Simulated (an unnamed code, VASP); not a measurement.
# LaCoO3 in two plane-wave programs, part 3 of 3

Aim: how closely do two programs agree when they are given the same cell, functional and k mesh? The cell is taken from a series of runs on this material, whose earlier steps may have relaxed, scaled, displaced or heated it; both programs get it as it stands.

VASP 6.6.1 and the unnamed code.

So far: VASP: relaxation of cell and atoms, PBEsol, pair 1; the unnamed code: relaxation of cell and atoms, PBEsol, pair 1; Differences; VASP: relaxation of cell and atoms, PBEsol, pair 2; the unnamed code: relaxation of cell and atoms, PBEsol, pair 2; Side by side.

### Step 8. VASP: relaxation of cell and atoms, PBEsol, pair 3

Level of this step: PBEsol, no spin polarisation; plane waves and PAW (La, Co, O) (VASP).

The relaxed volume is the usual yardstick between codes: in a stiff, nearly cubic crystal its relative difference is about their pressure difference at one cell divided by the bulk modulus. This pair takes another cell of the material, with 10 atoms against 5 for the pair before.

INCAR reads:

```
SYSTEM = LaCoO3
PREC = Accurate
ENCUT = 600
EDIFF = 1E-07
NELM = 200
ISMEAR = 1
SIGMA = 0.2
LREAL = .FALSE.
ALGO = Normal
GGA = PS
NBANDS = 48
LASPH = .TRUE.
LORBIT = 11
LWAVE = .FALSE.
LCHARG = .FALSE.
ISIF = 3
IBRION = 2
NSW = 80
EDIFFG = -0.005
GGA_COMPAT = .FALSE.
NELMIN = 4
LMAXMIX = 6
KPAR = 2
```

POSCAR reads:

```
LaCoO3
1.0
   -2.6391370000      2.6391370000      3.8622620000
    2.6391370000     -2.6391370000      3.8622620000
    2.6391370000      2.6391370000     -3.8622620000
La Co O
2 2 6
Direct
    0.2500000000      0.7500000000      0.5000000000
    0.7500000000      0.2500000000      0.5000000000
    0.0000000000      0.0000000000      0.0000000000
    0.5000000000      0.5000000000      0.0000000000
    0.2029938196      0.7029938196      0.9059876391
    0.7970061804      0.2970061804      0.0940123609
    0.2970061804      0.2029938196      0.5000000000
    0.7029938196      0.7970061804      0.5000000000
    0.2500000000      0.2500000000      0.0000000000
    0.7500000000      0.7500000000      0.0000000000
```

KPOINTS reads:

```
Automatic mesh
0
Gamma
10 10 10
0 0 0
```

PAW data sets: La, Co and O (PBE family, release 64).

On the command line:

```sh
mpirun -np 2 vasp_std
```

Numbers of over 12 decimals in the logs are rounded to 6 here.

The program printed:

```text
[banner, memory and clock lines left out]
running    2 mpi-ranks, on    1 nodes
[...]
[... a notice as in an earlier step ...]

 LDA part: xc-table for (Slater+PW92), standard interpolation
 POSCAR, INCAR and KPOINTS ok, starting setup
[...]
entering main loop
       N       E                     dE             d eps       ncg     rms          rms(c)
DAV:   1     0.965096639953E+03    0.96510E+03   -0.33594E+04 11040   0.284E+03
DAV:   2     0.212810991045E+03   -0.75229E+03   -0.68630E+03 10696   0.514E+02
DAV:   3    -0.430121541491E+02   -0.25582E+03   -0.24659E+03 13120   0.264E+02
DAV:   4    -0.916358323245E+02   -0.48624E+02   -0.46883E+02 16976   0.108E+02
[...]
DAV:  18    -0.805911518323E+02    0.19163E-08   -0.33806E-06 19096   0.156E-02    0.443E-03
DAV:  19    -0.805911518550E+02   -0.22686E-07   -0.13755E-06 17144   0.694E-03    0.236E-03
DAV:  20    -0.805911519302E+02   -0.75250E-07   -0.35949E-07 10888   0.362E-03
   1 F= -.80591152E+02 E0= -.80593778E+02  d E =-.805912E+02
[... from here on, the cycles between the ionic steps are left out ...]
   2 F= -.80591107E+02 E0= -.80593787E+02  d E =0.454148E-04
   3 F= -.80591340E+02 E0= -.80593992E+02  d E =-.188539E-03
   4 F= -.80591340E+02 E0= -.80593992E+02  d E =-.188451E-03
   5 F= -.80591349E+02 E0= -.80593995E+02  d E =-.855315E-05
   6 F= -.80591362E+02 E0= -.80593990E+02  d E =-.218266E-04
[...]
reached required accuracy - stopping structural energy minimisation
```

OUTCAR, selected parts (step 8):

```text
  Total       -0.0015046     -0.0015046     -0.0298534      0.0000000     -0.0000000      0.0000000
  in kB       -0.0224361     -0.0224361     -0.4451792      0.0000000     -0.0000000      0.0000000
  external PRESSURE =      -0.1633505 kB  Pullay stress =       0.0000000 kB

 POSITION                                       TOTAL-FORCE (eV/Angst)
 -----------------------------------------------------------------------------------
      2.63727     -0.00000      1.93094         0.000000      0.000000      0.000000
     -0.00000      2.63727      1.93094         0.000000      0.000000      0.000000
     -0.00000      0.00000      0.00000         0.000000      0.000000      0.000000
      0.00000      0.00000      3.86189         0.000000      0.000000      0.000000
      3.70706      1.06979      0.00000        -0.002875     -0.002875      0.000000
     -1.06979      1.56749      3.86189         0.002875      0.002875     -0.000000
      1.06979      1.56749      0.00000        -0.002875      0.002875      0.000000
      1.56749      1.06979      3.86189         0.002875     -0.002875     -0.000000
      0.00000      0.00000      1.93094         0.000000      0.000000      0.000000
      0.00000      0.00000      5.79283         0.000000      0.000000      0.000000
 -----------------------------------------------------------------------------------
    total drift:                               -0.000000      0.000000     -0.000000

  FREE ENERGIE OF THE ION-ELECTRON SYSTEM (eV)
  ---------------------------------------------------
  free  energy   TOTEN  =       -80.5913622074 eV

  energy  without entropy=      -80.5992467610  energy(sigma->0) =      -80.59399039

[... 1 part as in an earlier step ...]

[... 3 further parts left out ...]
[key lines of the parts left out:]
E-fermi :   9.0729
```

The run keeps the 16 symmetry operations of its start, so it cannot find a distortion of lower symmetry.

### Step 9. The unnamed code: relaxation of cell and atoms, PBEsol, pair 3

The same cell, functional, mesh and smearing now go to the unnamed code, which takes its cutoff from its data sets.

The cell is taken from a series of runs on this material, whose earlier steps may have relaxed, scaled, displaced or heated it; both programs get it as it stands.

input.yaml reads:

```yaml
crystal:
  lattice:
    - [-2.6391371541, 2.6391371541, 3.8622620731]
    - [2.6391371541, -2.6391371541, 3.8622620731]
    - [2.6391371541, 2.6391371541, -3.8622620731]
  atoms:
    - { symbol: La, position: [0.25, 0.75, 0.5] }
    - { symbol: La, position: [0.75, 0.25, 0.5] }
    - { symbol: Co, position: [0.0, 0.0, 0.0] }
    - { symbol: Co, position: [0.5, 0.5, 0.0] }
    - { symbol: O, position: [0.2029938245, 0.7029938245, 0.905987649] }
    - { symbol: O, position: [0.7970061755, 0.2970061755, 0.094012351] }
    - { symbol: O, position: [0.2970061755, 0.2029938245, 0.5] }
    - { symbol: O, position: [0.7029938245, 0.7970061755, 0.5] }
    - { symbol: O, position: [0.25, 0.25, 0.0] }
    - { symbol: O, position: [0.75, 0.75, 0.0] }
kpoints:
  mp_grid: { grid: [10, 10, 10] }
hamiltonian:
  xc: pbesol
  pseudopotentials: { kind: paw, paw: { folder: soft_1 }, xc_functional: pbe }
scf:
  occupations: { method: methfessel_paxton, width: 0.2 }
output:
  forces: true
  stress: true
  eigenvalues: true
relax:
  adjacent_minimum: "off"
  f_tol: 0.001
  max_steps: 60
  cell: { stress_tol: 0.01 }
```

On the command line:

```sh
dft run input.yaml --threads 4 --pin off --max-ram 10240MiB --backend cpu --events-out ev --progress --plain --runs-dir out
```

The program printed:

```text
[...]
Crystal: 10 atoms, lattice volume = 107.603 Å³
Basis set: ecut = 420 eV, 2109 PW (Γ), exchange–correlation on 72×72×72 points (8 copies of the dense FFT grid, shifted against one another)
Bands: 56, of which v1, the nominal top of the filled ones, is band 46 counted from 1 (45 counted from 0)
Symmetry: 16 space group operations
[...]
k-points: 102 of 1000
[...]
- { symbol: Co, position: [0.0, 0.0, 0.0] }
    - { symbol: Co, position: [0.500000, 0.500000, 0.0] }
    - { symbol: O, position: [0.202994, 0.702994, 0.905988] }
    - { symbol: O, position: [0.797006, 0.297006, 0.094012] }
    - { symbol: O, position: [0.297006, 0.202994, 0.5] }
    - { symbol: O, position: [0.7029938245, 0.7970061755, 0.5] }
    - { symbol: O, position: [0.250000, 0.250000, 0.0] }
    - { symbol: O, position: [0.750000, 0.750000, 0.0] }
[key lines of the parts left out:]
SCF converged after 6 iterations
Free energy (F): -25881.752316 eV
Fermi energy:    14.217403 eV
P = ⅓ Tr σ = 0.0066 GPa (0.066 kbar)
```

Elapsed: 42 s, on 4 threads of Intel Xeon Platinum 8259CL at 2.50GHz (Skylake/Cascade Lake), shared host; peak memory 0.89 GiB.

### Step 10. Comparison

What differs besides the data sets and the points named for the pairs above, as far as they apply: the data sets hold 92 valence electrons in the unnamed code (on its PAW soft_1 files) and 76 in VASP. Total energies have different zeros and are not compared.

Both answers:

| quantity | unnamed code | VASP | difference |
| --- | --- | --- | --- |
| volume (Å³) | 107.60 | 107.44 | +0.15 % |
| edge a after relaxation, in the typed setting (Å) | 5.371 | 5.369 | +0.04 % |

### Step 11. Results

```json
{
 "difference in volume (relaxation of cell and atoms, PBEsol, pair 1)": "0.13 %",
 "difference in volume (relaxation of cell and atoms, PBEsol, pair 2)": "0.14 %",
 "difference in volume (relaxation of cell and atoms, PBEsol, pair 3)": "0.15 %"
}
```

What this shows: The difference in volume is 0.15 % (relaxation of cell and atoms, PBEsol, pair 3), within the 1.2 % picked in this series as the mark of a large difference, as far as the stopping tolerances let one tell. The data sets hold unlike numbers of valence electrons (46 in the unnamed code and 38 in VASP and 92 in the unnamed code and 76 in VASP), so part of the differences may come from the potentials. Such differences can come from data sets, numerical settings and the points named under the comparisons, not from the functional's error against experiment.

[Lines on the potential files, build, host, timing and source positions are cut from VASP's logs without a mark.]

[Logs are printed without paths, hosts, clocks, repeated set-up lines and the standing remarks that a program may print on its own settings, such as how far it seeks lower states.]

[Hosts, paths, dates, database ids (printed as entryN), source tags and the programs' standing remarks are cut or masked in the printed files.]

[VASP runs that did not converge can be left out without a line of their own.]
